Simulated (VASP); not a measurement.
# CuB18N18 (a cell with a defect) in VASP: a series of runs

The runs below take CuB18N18 (a cell with a defect) through electric field gradients, with PBE.

Program: VASP 6.6.1. These are calculated values, not measurements. Logs are shortened: lines on timing, memory, paths and dates and some standing lists are left out, and cuts for length are marked.

## (1) The cell of the first run

The cell holds a defect, 37 atoms: a = 7.465 Å, b = 7.465 Å, c = 6.495 Å, α = 90.00°, β = 90.00°, γ = 120.00°.

## (2) Electric field gradients, PBE, collinear spin

Input file INCAR:

```
SYSTEM = CuB18N18
PREC = Accurate
ENCUT = 520
EDIFF = 1E-8
ISMEAR = 0
SIGMA = 0.01
LREAL = .False.
LASPH = .True.
NELM = 200
ALGO = Normal
ISIF = 2
LWAVE = .False.
LCHARG = .False.
ISPIN = 2
MAGMOM = 0 0 0.01 0.01 0.01 0.01 0.01 0.01 0.01 0.03 0.02 0.01 0.01 0.01 0.01 0.02 0.03 0.01 0.01 0.01 0 0 0 0 0 0 -0.01 0 0 0 0 0 0 0 0 -0.01 0.03
LORBIT = 11
NUPDOWN = 1.0
LMAXMIX = 4
GGA = PE
LEFG = .True.
NBANDS = 106
GGA_COMPAT = .False.
```

Input file KPOINTS:

```
Automatic mesh
0
Gamma
  1 1 1
  0.25 0.25 0.25
```

Input file POSCAR:

```
CuB18N18
1.0
    7.4650312844      0.0000000000      0.0000000000
   -3.7325156422      6.4649067324      0.0000000000
    0.0000000000      0.0000000000      6.4954828762
B N Cu
18 18 1
Direct
    0.1523938823      0.1776122465      0.2360391506
    0.1809394510      0.1557210868      0.7639608494
    0.1520938416      0.5108940611      0.2348071267
    0.1798600604      0.4887124091      0.7644240383
    0.1534732729      0.8446209242      0.2355759617
    0.1812394917      0.8224392722      0.7651928733
    0.4853727184      0.1765560923      0.2339200868
    0.5139005442      0.1552426829      0.7674925347
    0.4825356907      0.5069503662      0.2222434851
    0.5100999012      0.4858725717      0.7766074273
    0.4843242034      0.8455722571      0.2319207530
    0.5127170882      0.8232654485      0.7796048436
    0.8194327892      0.1780906504      0.2325074653
    0.8479606149      0.1567772410      0.7660799132
    0.8206162451      0.5100678848      0.2203951564
    0.8490091299      0.4877610762      0.7680792470
    0.8232334321      0.8474607617      0.2233925727
    0.8507976427      0.8263829672      0.7777565149
    0.0707504385      0.2659652539      0.7585651408
    0.2625828949      0.0673680794      0.2414348592
    0.0707130369      0.5996893718      0.7606010673
    0.2616014872      0.3999644843      0.2326988570
    0.0717318461      0.9333688491      0.7673011430
    0.2626202964      0.7336439616      0.2393989327
    0.4028701316      0.2644140878      0.7674359981
    0.5963369618      0.0672390185      0.2359341001
    0.4023042706      0.5998547731      0.7776359432
    0.5964560025      0.3991420841      0.2226449066
    0.4034569620      0.9328789157      0.7673127628
    0.5960841884      0.7339362431      0.2237050217
    0.7369963715      0.2660943149      0.7640658999
    0.9304632018      0.0689192456      0.2325640019
    0.7372491449      0.5993970902      0.7762949783
    0.9298763714      0.4004544176      0.2326872372
    0.7368773309      0.9341912493      0.7773550934
    0.9310290628      0.7334785603      0.2223640568
    0.6666666667      0.6666666667      0.5000000000
```

Potentials or basis: VASP PAW PBE potentials, release 64 (B, N, Cu).

Run with:

```sh
$ cat potpaw_PBE.64/B/POTCAR potpaw_PBE.64/N/POTCAR potpaw_PBE.64/Cu/POTCAR > POTCAR
$ mpirun -np 1 vasp_std > vasp.out
```

OUTCAR:

```text
SYSTEM = CuB18N18
   PREC = Accurate
   ENCUT = 520
   EDIFF = 1E-8
   ISMEAR = 0
   LREAL = .False.
   LASPH = .True.
   NELM = 200
   ISIF = 2
   ISPIN = 2
   LORBIT = 11
   NUPDOWN = 1.0
   GGA = PE

 ion  position               nearest neighbor table
   1  0.152  0.178  0.236-  20 1.43  32 1.44  22 1.44
   2  0.181  0.156  0.764-  19 1.43  25 1.44  23 1.44
   3  0.152  0.511  0.235-  22 1.43  34 1.44  24 1.44
   4  0.180  0.489  0.764-  21 1.42  27 1.44  19 1.44
   5  0.153  0.845  0.236-  24 1.42  36 1.44  20 1.44
   6  0.181  0.822  0.765-  23 1.43  29 1.44  21 1.44
   7  0.485  0.177  0.234-  26 1.42  28 1.44  20 1.44
   8  0.514  0.155  0.767-  25 1.42  29 1.44  31 1.44
   9  0.483  0.507  0.222-  22 1.43  28 1.43  30 1.47  37 2.22
  10  0.510  0.486  0.777-  25 1.43  27 1.43  33 1.47  37 2.20
  11  0.484  0.846  0.232-  26 1.43  24 1.43  30 1.45
  12  0.513  0.823  0.780-  29 1.42  27 1.44  35 1.45
  13  0.819  0.178  0.233-  32 1.42  34 1.44  26 1.44
  14  0.848  0.157  0.766-  31 1.42  35 1.44  19 1.44
  15  0.821  0.510  0.220-  34 1.42  36 1.44  28 1.45
  16  0.849  0.488  0.768-  31 1.43  21 1.43  33 1.45
  17  0.823  0.847  0.223-  32 1.43  36 1.43  30 1.47  37 2.20
[... 4 lines left out ...]
  22  0.262  0.400  0.233-   3 1.43   9 1.43   1 1.44
  23  0.072  0.933  0.767-   6 1.43  18 1.43   2 1.44
  24  0.263  0.734  0.239-   5 1.42  11 1.43   3 1.44
  25  0.403  0.264  0.767-   8 1.42  10 1.43   2 1.44
  26  0.596  0.067  0.236-   7 1.42  11 1.43  13 1.44
  27  0.402  0.600  0.778-  10 1.43   4 1.44  12 1.44
  28  0.596  0.399  0.223-   9 1.43   7 1.44  15 1.45
  29  0.403  0.933  0.767-  12 1.42   6 1.44   8 1.44
  30  0.596  0.734  0.224-  11 1.45   9 1.47  17 1.47  37 2.00
  31  0.737  0.266  0.764-  14 1.42  16 1.43   8 1.44
  32  0.930  0.069  0.233-  13 1.42  17 1.43   1 1.44
  33  0.737  0.599  0.776-  16 1.45  18 1.47  10 1.47  37 2.00
  34  0.930  0.400  0.233-  15 1.42   3 1.44  13 1.44
  35  0.737  0.934  0.777-  18 1.43  14 1.44  12 1.45
  36  0.931  0.733  0.222-  17 1.43   5 1.44  15 1.44
  37  0.667  0.667  0.500-  33 2.00  30 2.00  17 2.20  10 2.20  18 2.22   9 2.22

  LATTYP: Found a hexagonal cell.
 ALAT       =     7.4650312844
 C/A-ratio  =     0.8701213202

  Lattice vectors:

 A1 = (   7.4650312844,   0.0000000000,   0.0000000000)
 A2 = (  -3.7325156422,   6.4649067324,   0.0000000000)
 A3 = (   0.0000000000,   0.0000000000,   6.4954828762)

Analysis of symmetry for initial positions (statically):
=====================================================================
 Subroutine PRICEL returns:
 Original cell was already a primitive cell.

 Routine SETGRP: Setting up the symmetry group for a
 hexagonal supercell.

 Subroutine GETGRP returns: Found  2 space group operations
[... 1371 lines left out ...]
      0.47468      1.14825      1.53319        -0.213080      0.191617      0.012903
      0.76949      1.00672      4.96229         0.213080     -0.191617     -0.012903
     -0.77153      3.30288      1.52519        -0.204526      0.047388     -0.021047
     -0.48147      3.15948      4.96530         0.190966     -0.090453      0.008491
     -2.00688      5.46040      1.53018        -0.190966      0.090453     -0.008491
     -1.71681      5.31699      4.97030         0.204526     -0.047388      0.021047
[... 29 lines left out ...]
      4.21244      4.74187      1.44436         0.209188     -0.065264      0.029999
      2.48834      4.30994      3.24774         0.000000      0.000000     -0.000000
 -----------------------------------------------------------------------------------
    total drift:                                0.000081      0.000104     -0.000004

  FREE ENERGIE OF THE ION-ELECTRON SYSTEM (eV)
  ---------------------------------------------------
  free  energy   TOTEN  =      -315.3418933603 eV

  energy  without entropy=     -315.3418933603  energy(sigma->0) =     -315.34189336

 Electric field gradients (V/A^2)
---------------------------------------------------------------------
 ion       V_xx      V_yy      V_zz      V_xy      V_xz      V_yz
---------------------------------------------------------------------
   1     -17.895   -16.535    34.430     0.958    -1.159     0.649
   2     -17.895   -16.534    34.430     0.958    -1.159     0.649
   3     -17.177   -16.244    33.421     0.448    -0.029    -1.049
   4     -16.128   -16.381    32.509     1.589    -2.148    -1.617
   5     -16.128   -16.381    32.509     1.588    -2.148    -1.617
   6     -17.177   -16.244    33.421     0.448    -0.029    -1.049
[... 29 lines left out ...]
  36      -3.153    -4.155     7.307    -1.293    -3.713     0.205
  37       9.931    44.843   -54.775    29.424   -19.116    11.005
---------------------------------------------------------------------

 Electric field gradients after diagonalization (V/A^2)
 (convention: |V_zz| > |V_xx| > |V_yy|)
----------------------------------------------------------------------
 ion       V_xx      V_yy      V_zz     asymmetry (V_yy - V_xx)/ V_zz
----------------------------------------------------------------------
   1     -18.423   -16.040    34.463       0.069
   2     -18.423   -16.040    34.463       0.069
   3     -17.360   -16.083    33.444       0.038
   4     -17.849   -14.812    32.661       0.093
   5     -17.849   -14.812    32.661       0.093
   6     -17.360   -16.083    33.444       0.038
[... 29 lines left out ...]
  36      -5.430    -3.089     8.519       0.275
  37      61.599     1.778   -63.378       0.944
----------------------------------------------------------------------

           NMR quadrupolar parameters

 Cq : quadrupolar parameter    Cq=e*Q*V_zz/h
 eta: asymmetry parameters     (V_yy - V_xx)/ V_zz
 Q  : nuclear electric quadrupole moment in mb (millibarn)
----------------------------------------------------------------------
 ion       Cq(MHz)       eta       Q (mb)
----------------------------------------------------------------------
   1       0.083       0.069       1.000
   2       0.083       0.069       1.000
   3       0.081       0.038       1.000
   4       0.079       0.093       1.000
   5       0.079       0.093       1.000
   6       0.081       0.038       1.000
[... 29 lines left out ...]
  36       0.021       0.275       1.000
  37      -0.153       0.944       1.000
----------------------------------------------------------------------

 total charge

# of ion       s       p       d       tot
------------------------------------------
    1        0.760   1.462   0.000   2.222
    2        0.760   1.462   0.000   2.222
    3        0.757   1.462   0.000   2.219
    4        0.757   1.463   0.000   2.220
    5        0.757   1.463   0.000   2.220
    6        0.757   1.462   0.000   2.219
[... 29 lines left out ...]
   36        1.234   2.793   0.000   4.027
   37        0.393   0.346   9.344  10.083
--------------------------------------------------
tot         36.161  77.193   9.344 122.699

 magnetization (x)

# of ion       s       p       d       tot
------------------------------------------
    1        0.000   0.002   0.000   0.002
    2        0.000   0.002   0.000   0.002
    3        0.001   0.012   0.000   0.013
    4        0.001   0.015   0.000   0.016
    5        0.001   0.015   0.000   0.016
    6        0.001   0.012   0.000   0.013
[... 29 lines left out ...]
   36       -0.000  -0.005   0.000  -0.005
   37        0.024   0.020   0.018   0.062
--------------------------------------------------
tot          0.049   0.424   0.018   0.491
```

OSZICAR:

```text
N       E                     dE             d eps       ncg     rms          rms(c)
DAV:   1     0.134944124767E+04    0.13494E+04   -0.72324E+04  2544   0.145E+03
DAV:   2    -0.176973378132E+03   -0.15264E+04   -0.13989E+04  3022   0.393E+02
DAV:   3    -0.341388019567E+03   -0.16441E+03   -0.15903E+03  3082   0.142E+02
[... 13 lines left out ...]
DAV:  17    -0.315341892335E+03   -0.89501E-05   -0.41984E-05  3768   0.291E-02    0.578E-03
DAV:  18    -0.315341892905E+03   -0.56935E-06   -0.25238E-06  3968   0.164E-02    0.248E-03
DAV:  19    -0.315341893353E+03   -0.44846E-06   -0.61193E-07  3896   0.448E-03    0.228E-03
DAV:  20    -0.315341893358E+03   -0.48149E-08   -0.25436E-07  3296   0.641E-03    0.841E-04
DAV:  21    -0.315341893360E+03   -0.25302E-08   -0.76444E-08  2592   0.337E-03
   1 F= -.31534189E+03 E0= -.31534189E+03  d E =-.260500E-48  mag=     1.0000
```

Wall time 25 min (1 thread of Intel Xeon Platinum 8259CL at 2.50GHz (Skylake/Cascade Lake), shared host); peak memory 0.66 GiB.

Results:

| Property | Result |
| --- | --- |
| Free energy | -315.3419 eV |
| Pressure | 12.3 GPa |
| Largest force | 0.330 eV/Å |
| Net moment | 1.00 μB per cell |
| Site moments | B +0.00, +0.01, +0.02, +0.04, +0.03 (each value once); N +0.01, +0.00, -0.01, -0.00 (each value once); Cu +0.06 μB |
| Largest electric field gradient by atom | B +34.5, +33.4, +32.7, +32.4, +33.2, +27.7, +27.1, +30.9, +31.1 (each value once); N +1.1, +3.1, +3.6, +3.2, +2.9, +8.5, +7.8, +5.4, +22.2 (each value once); Cu -63.4 V/Å² |
| Valence electrons inside the program's atomic spheres | B 2.22, 2.23 (each value once); N 4.04, 4.05, 4.03, 4.02, 4.00 (each value once); Cu 10.08 |

Forces on the atoms (eV/Å):
```
B   -0.213  0.192  0.013
B    0.213 -0.192 -0.013
B   -0.205  0.047 -0.021
B    0.191 -0.090  0.008
B   -0.191  0.090 -0.008
B    0.205 -0.047  0.021
B   -0.141  0.136  0.035
B    0.226 -0.163 -0.036
B   -0.102  0.106  0.075
B    0.178 -0.140  0.046
B   -0.067  0.060 -0.035
B    0.269 -0.016  0.079
B   -0.226  0.163  0.036
B    0.141 -0.136 -0.035
B   -0.269  0.016 -0.079
B    0.067 -0.060  0.035
B   -0.178  0.140 -0.046
B    0.102 -0.106 -0.075
N   -0.192  0.110 -0.018
N    0.192 -0.110  0.018
N   -0.161  0.076  0.019
N    0.118 -0.198 -0.005
N   -0.118  0.198  0.005
N    0.161 -0.076 -0.019
N   -0.219  0.154  0.003
N    0.161 -0.039  0.034
N   -0.209  0.065 -0.030
N    0.269 -0.090 -0.035
N   -0.279  0.174 -0.027
N    0.021  0.009 -0.087
N   -0.161  0.039 -0.034
N    0.219 -0.154 -0.003
N   -0.021 -0.009  0.087
N    0.279 -0.174  0.027
N   -0.269  0.090  0.035
N    0.209 -0.065  0.030
Cu   0.000  0.000  0.000
```

Electric field gradients, principal values (V/Å²):
```tsv
atom	least	middle	greatest (by size)
1 B	-16.040	-18.423	34.463
2 B	-16.040	-18.423	34.463
3 B	-16.083	-17.360	33.444
4 B	-14.812	-17.849	32.661
5 B	-14.812	-17.849	32.661
6 B	-16.083	-17.360	33.444
7 B	-14.766	-17.680	32.446
8 B	-15.829	-17.350	33.179
9 B	-9.926	-17.757	27.684
10 B	-9.694	-17.435	27.129
11 B	-13.087	-17.859	30.945
12 B	-13.220	-17.861	31.081
13 B	-15.828	-17.350	33.179
14 B	-14.766	-17.680	32.446
15 B	-13.219	-17.861	31.081
16 B	-13.087	-17.859	30.945
17 B	-9.695	-17.435	27.129
18 B	-9.926	-17.757	27.684
19 N	-0.047	-1.035	1.082
20 N	-0.044	-1.036	1.080
21 N	-1.239	-1.855	3.094
22 N	-1.369	-2.237	3.606
23 N	-1.368	-2.238	3.606
24 N	-1.237	-1.856	3.093
25 N	-0.887	-2.295	3.182
26 N	-0.909	-2.019	2.929
27 N	-3.088	-5.431	8.519
28 N	-2.643	-5.147	7.790
29 N	-1.641	-3.712	5.353
30 N	-8.661	-13.585	22.246
31 N	-0.910	-2.019	2.929
32 N	-0.887	-2.295	3.182
33 N	-8.660	-13.585	22.245
34 N	-1.644	-3.710	5.355
35 N	-2.644	-5.146	7.789
36 N	-3.089	-5.430	8.519
37 Cu	1.778	61.599	-63.378
```

Caveat: the k points lie up to 0.97 Å⁻¹ apart; without QUAD_EFG the Cq values of the log hold for a quadrupole moment of 1 mb, not for the nuclei; the total moment is fixed, so each spin has its own Fermi level.

(Part 1 of 2 ends here.)
